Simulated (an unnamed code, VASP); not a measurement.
# WO3 (P4/nmm) in two plane-wave programs, part 2 of 2

Aim: how closely do two programs agree when they are given the same cell, functional and k mesh? The cell is taken from a series of runs on this material, whose earlier steps may have relaxed, scaled, displaced or heated it; both programs get it as it stands.

VASP 6.6.1 and the unnamed code.

So far: The starting structure; VASP: relaxation of cell and atoms, PBEsol.

## (3) the unnamed code: relaxation of cell and atoms, PBEsol

Level of this step: the unnamed code beside VASP: Kohn-Sham DFT, plane waves, PBEsol (unnamed code).

The unnamed code runs on its default PAW (the set named soft_2) files.

The same cell, functional and mesh now go to the unnamed code.

input.yaml

```yaml
crystal:
  lattice:
    - [5.3249974, 0.0, 0.0]
    - [0.0, 5.3249974, 0.0]
    - [0.0, 0.0, 3.9444946]
  atoms:
    - { symbol: W, position: [0.5, 0.0, 0.93481815] }
    - { symbol: W, position: [0.0, 0.5, 0.06518185] }
    - { symbol: O, position: [0.5, 0.0, 0.48917671] }
    - { symbol: O, position: [0.0, 0.5, 0.51082329] }
    - { symbol: O, position: [0.25, 0.25, 0.0] }
    - { symbol: O, position: [0.25, 0.75, 0.0] }
    - { symbol: O, position: [0.75, 0.75, 0.0] }
    - { symbol: O, position: [0.75, 0.25, 0.0] }
basis:
  ecutwfc: 420
  xc_grid: 2
hamiltonian:
  xc: pbesol
kpoints:
  mp_grid: { grid: [5, 5, 7] }
scf:
  occupations: { method: fixed }
  max_iter: 100
relax:
  f_tol: 0.005
  max_steps: 60
  cell: {}
output:
  forces: true
  stress: true
checkpoint:
  write: "../cell.run"
  compress: false
  write_wavefunctions: false
  write_every: 100000
```

Command:

```
$ dft run input.yaml --threads 2 --pin off --max-ram 3768MiB --backend cpu --events-out ev --progress --plain --runs-dir out
```

Numbers of over 12 decimals in the logs are rounded to 6 here.

The log of the run:

```text
Engine: dft, aarch64-unknown-linux-gnu
Pseudopotentials: kind: paw
Pseudopotential: W, paw, valence charge 14, recommended cutoff 420 eV (normal), W.paw
Pseudopotential: O, paw, valence charge 6, recommended cutoff 420 eV (normal), O.paw
Functional definition: PBEsol
  exchange = pbesol_x
  correlation = pbesol_c
Crystal: 8 atoms, lattice volume = 111.849 Å³
Basis set: ecut = 420 eV, 2165 PW (Γ), exchange–correlation on 72×72×54 points (8 copies of the dense FFT grid, shifted against one another)
Bands: 40, of which v1, the nominal top of the filled ones, is band 32 counted from 1 (31 counted from 0)
Symmetry: 16 space group operations
Space group: P4/nmm (ITA 129), of the structure as read, at distance tolerance 4.8e-5 Å
k-points: 24 of 175
Non-local potential: W, projectors of the file, l = 0: 3, l = 1: 2, l = 2: 2, l = 3: 1
Non-local potential: O, projectors of the file, l = 0: 2, l = 1: 2, l = 2: 1
PAW form: soft (Blöchl's): semilocal exchange-correlation on the pseudo side does not see the compensation charge
PAW frozen core: W, regenerated for the run's functional, and the local potential with it (the file was generated under x = pbe(κ = 0.804, μ = 0.219515), c = pbe(β = 0.066725))
PAW frozen core: O, regenerated for the run's functional, and the local potential with it (the file was generated under x = pbe(κ = 0.804, μ = 0.219515), c = pbe(β = 0.066725))
PAW one-centre angular grid: W, 590 points (default); XC on 64 Gauss nodes
PAW one-centre angular grid: O, 110 points (default); XC on 64 Gauss nodes
Initial density: superposition of atomic densities (neutral atoms: chi_scale 0, normalization atom), corrected by the library's trained network
Initial wavefunctions: pseudopotential atomic-orbital guess
Functional: x = pbesol(κ = 0.804, μ = 0.123457), c = pbesol(β = 0.046)
SCF iter   1: F=—  HF=-23880.491225 eV  |F-HF|=—  |Δ(HF+E_count)|=         —  Δρ=1.72e-2  dr2=2.95e-1  ethr=1.77e-3  ⟨swp⟩=5.0  Hψ=3523  notcnv=0  defer=130
preconditioner: auto → Resta (q_TF=auto, 2.486 Å⁻¹)  ε∞=5.7  [insulator: Δε(μ)=0.299 eV  Ē_g=11.242 eV  n_scr=30 (ndim 8)  ℏωp=24.3 eV  f_vac=0.199  ε∞_Penn≈5.7]
SCF iter   2: F=—  HF=-23880.435612 eV  |F-HF|=—  |Δ(HF+E_count)|=   5.56e-2  Δρ=5.91e-3  dr2=3.62e-2  ethr=4.61e-4  ⟨swp⟩=2.0  Hψ=1625  notcnv=0  defer=134
SCF iter   3: F=—  HF=-23880.428775 eV  |F-HF|=—  |Δ(HF+E_count)|=   6.84e-3  Δρ=1.53e-3  dr2=1.49e-3  ethr=5.65e-5  ⟨swp⟩=2.0  Hψ=1403  notcnv=0  defer=116
automatic band count: iteration 3 solves 39 bands in place of 40: the levels show a gap, and the empty bands left out lie too high to hold charge; the band table lists the bands solved (type scf.n_extra_bands for more)
SCF iter   4: F=—  HF=-23880.428994 eV  |F-HF|=—  |Δ(HF+E_count)|=   2.19e-4  Δρ=7.27e-4  dr2=5.48e-4  ethr=2.32e-6  ⟨swp⟩=2.0  Hψ=1739  notcnv=0  defer=116
SCF iter   5: F=—  HF=-23880.428899 eV  |F-HF|=—  |Δ(HF+E_count)|=   9.53e-5  Δρ=1.66e-4  dr2=2.28e-5  ethr=8.56e-7  ⟨swp⟩=2.0  Hψ=1368  notcnv=0  defer=45
SCF iter   6: F=—  HF=-23880.428333 eV  |F-HF|=—  |Δ(HF+E_count)|=   5.67e-4  Δρ=5.28e-5  dr2=4.53e-6  ethr=3.57e-8  ⟨swp⟩=2.0  Hψ=1607  notcnv=0  defer=17
SCF iter   7: F=—  HF=-23880.428332 eV  |F-HF|=—  |Δ(HF+E_count)|=   3.75e-7  Δρ=1.63e-5  dr2=4.55e-7  ethr=7.07e-9  ⟨swp⟩=2.1  Hψ=1057  notcnv=0  defer=17
SCF iter   8: F=-23880.428333 eV  HF=-23880.428333 eV  |F-HF|=4.60e-8  |Δ(HF+E_count)|=   4.33e-7  Δρ=3.18e-6  dr2=2.12e-8  ethr=1.56e-10  ⟨swp⟩=5.1  Hψ=3455  notcnv=0
SCF 1 converged in 8 iterations: F = -23880.428333 eV  dr2 = 2.12e-8
  greatest PAW one-centre occupation: 1.000 electrons in one spin orbital (limit 2), on the W atom at site 1 (counted from 0), in its partial waves of l = 0
relax step   1: F+E_penalty+E_count = -23880.42833263 eV  Δ(F+E_penalty+E_count) = +0.000e0 eV  max|allowed force component| = 1.541e-1 eV/Å  Δτ_max = 0.0000 Å  P = -1.562 GPa  Ω = 111.849 Å³  (8 SCF iters, dr2 threshold 1.00e-7 eV, accepted)
[...]
relax step   5: F+E_penalty+E_count = -23880.43503551 eV  Δ(F+E_penalty+E_count) = -5.930e-5 eV  max|allowed force component| = 1.724e-3 eV/Å  Δτ_max = 0.0007 Å  P = -0.009 GPa  Ω = 111.130 Å³  energy of the carried Pulay correction = +3.095e-3 eV  (9 SCF iters, accepted)
[...]
relax step   6: F+E_penalty+E_count = -23880.43201735 eV  Δ(F+E_penalty+E_count) = +3.018e-3 eV  max|allowed force component| = 1.754e-3 eV/Å  Δτ_max = 0.0000 Å  P = -0.057 GPa  Ω = 111.130 Å³  stress off target by 8.44e-2 GPa  SCF on the basis re-selected at this cell (its energy is not comparable with the rows above)  (6 SCF iters)
[...]
relax step   7: F+E_penalty+E_count = -23880.43220518 eV  Δ(F+E_penalty+E_count) = -1.878e-4 eV  max|allowed force component| = 1.599e-4 eV/Å  Δτ_max = 0.0003 Å  P = -0.002 GPa  Ω = 111.089 Å³  energy of the carried Pulay correction = +1.782e-4 eV  (5 SCF iters, dr2 threshold 1.78e-8 eV, accepted)
[...]
relax step   8: F+E_penalty+E_count = -23880.43197349 eV  Δ(F+E_penalty+E_count) = +2.317e-4 eV  max|allowed force component| = 1.258e-4 eV/Å  Δτ_max = 0.0000 Å  P = -0.003 GPa  Ω = 111.089 Å³  stress off target by 5.39e-3 GPa  SCF on the basis re-selected at this cell (its energy is not comparable with the rows above)  (7 SCF iters)
basis re-selected at this cell: Δ(F+E_penalty+E_count) = +2.317e-4 eV, ΔP = -0.002 GPa vs the last step (what re-selecting the basis moved, of the pressure what is left beyond the Pulay correction that the steps carried, after the strain that the cell walked since its last selection, with what the two solves' SCF thresholds leave and, on support functions, any second-order correction that the steps lacked; it is no m [...]
SCF converged after 7 iterations
Free energy (F): -23880.431973 eV
Harris-Foulkes:  -23880.431973 eV  (|F-HF|=7.28e-12)
Internal energy: -23880.431973 eV  (E = F + TS)
E sigma→0 (E₀):  -23880.431973 eV
Fermi energy:    6.001947 eV
--- Per-component energies (eV) ---
  E_band       = -709.749544
  E_kinetic    = 1937.366603
  E_local      = -5460.441135  (includes V_loc(G=0)·N_el)
  E_nonlocal   = 290.390398
  E_hartree    = 2008.166271
  E_xc         = -960.080450
  E_vxc        = -1027.872422  (∫ρ·V_xc dr)
  E_paw        = -17784.207586  (= ΣΔE_a)
  E_vpaw       = -465.540290  (= ΣTr[D̂ρ^β])
  E_aug_tail   = 0.014765  (compensation charges beyond the density's cutoff)
  E_ewald      = -3912.296151
  E_core_change = 0.655312  (= ΣΔE_core)
  E_smearing   = -0.000000  (= −TS)
  E_closure    = -0.000000  (closes the sum)
  Σ components = -23880.431973   (vs F -23880.431973, Δ=0.00e0)
--- Forces (eV/Å), atoms counted from 1 ---
  atom   1  W      0.00000000     0.00000000     0.00009372
  atom   2  W      0.00000000    -0.00000000    -0.00009372
  atom   3  O     -0.00000000     0.00000000     0.00012583
  atom   4  O      0.00000000    -0.00000000    -0.00012583
  atom   5  O      0.00000000     0.00000000     0.00000000
  atom   6  O     -0.00000000    -0.00000000     0.00000000
  atom   7  O      0.00000000    -0.00000000     0.00000000
  atom   8  O     -0.00000000    -0.00000000     0.00000000
  max |Σ_I F_I| component: 7.10e-30 eV/Å
--- Stress (GPa, compression-positive) ---
       -0.002434       0.000000      -0.000000
        0.000000      -0.002434      -0.000000
       -0.000000      -0.000000      -0.005392
  P = ⅓ Tr σ = -0.0034 GPa (-0.034 kbar)
--- Relaxed structure (6 steps of the walk, 5 accepted, 2 SCFs on fresh bases) ---
  F+E_penalty+E_count = -23880.43197349 eV   max|allowed force component| = 1.258e-4 eV/Å   (the final SCF, on the basis selected at the relaxed cell)
  cell:  # Å, volume = 111.0894 Å³
    - [5.314689, 0, 0]
    - [0, 5.314689, 0]
    - [0, 0, 3.932936]
  atoms:
    - { symbol: W, position: [0.5, 0, 0.935591] }
    - { symbol: W, position: [0, 0.5, 0.064409] }
    - { symbol: O, position: [0.5, 0, 0.489429] }
    - { symbol: O, position: [0, 0.5, 0.510571] }
    - { symbol: O, position: [0.25, 0.25, 0] }
    - { symbol: O, position: [0.25, 0.75, 0] }
    - { symbol: O, position: [0.75, 0.75, 0] }
    - { symbol: O, position: [0.75, 0.25, 0] }
```

It took 23 s on 2 threads of Arm Neoverse V2, shared host.

In the SCF lines HF is the Harris–Foulkes energy and dr2 the Hartree energy of the density residual, in eV; the loop may stop once dr2 is under the threshold and the program's other checks hold. Hψ counts applications of the Hamiltonian.

## (4) Side by side

Known differences besides the potentials themselves: fixed occupations in the unnamed code, narrow Gaussian smearing in VASP; the data sets hold 64 valence electrons in the unnamed code (on its default PAW (the set named soft_2) files) and 48 in VASP; the cutoff is 420 eV in the unnamed code and 600 eV in VASP; the unnamed code makes its cores anew for this functional, VASP keeps those of its PBE data sets; the unnamed code adds a Pulay correction to the stress that steers its cell, VASP none. Total energies have different zeros and are not compared.

Both answers:

```csv
quantity,unnamed code,VASP,difference
volume (Å³),111.09,111.46,-0.33 %
"edge a after relaxation, in the typed setting (Å)",5.315,5.334,-0.37 %
"edge c after relaxation, in the typed setting (Å)",3.933,3.917,+0.40 %
```

## (5) Outcome

```
difference in edge c after relaxation, in the typed setting (relaxation of cell and atoms, PBEsol) : 0.40 %
```

The difference in edge c after relaxation, in the typed setting is 0.40 % (relaxation of cell and atoms, PBEsol), within the 1.2 % picked in this series as the mark of a large difference, as far as the stopping tolerances let one tell. The data sets hold unlike numbers of valence electrons (64 in the unnamed code and 48 in VASP), so part of the differences may come from the potentials. Such differences can come from data sets, numerical settings and the points named under the comparisons, not from the functional's error against experiment.

[Lines on the potential files, build, host, timing and source positions are cut from VASP's logs without a mark.]

[Logs are printed without paths, hosts, clocks, repeated set-up lines and the standing remarks that a program may print on its own settings, such as how far it seeks lower states.]

[Hosts, paths, dates, database ids (printed as entryN), source tags and the programs' standing remarks are cut or masked in the printed files.]

[VASP runs that did not converge can be left out without a line of their own.]
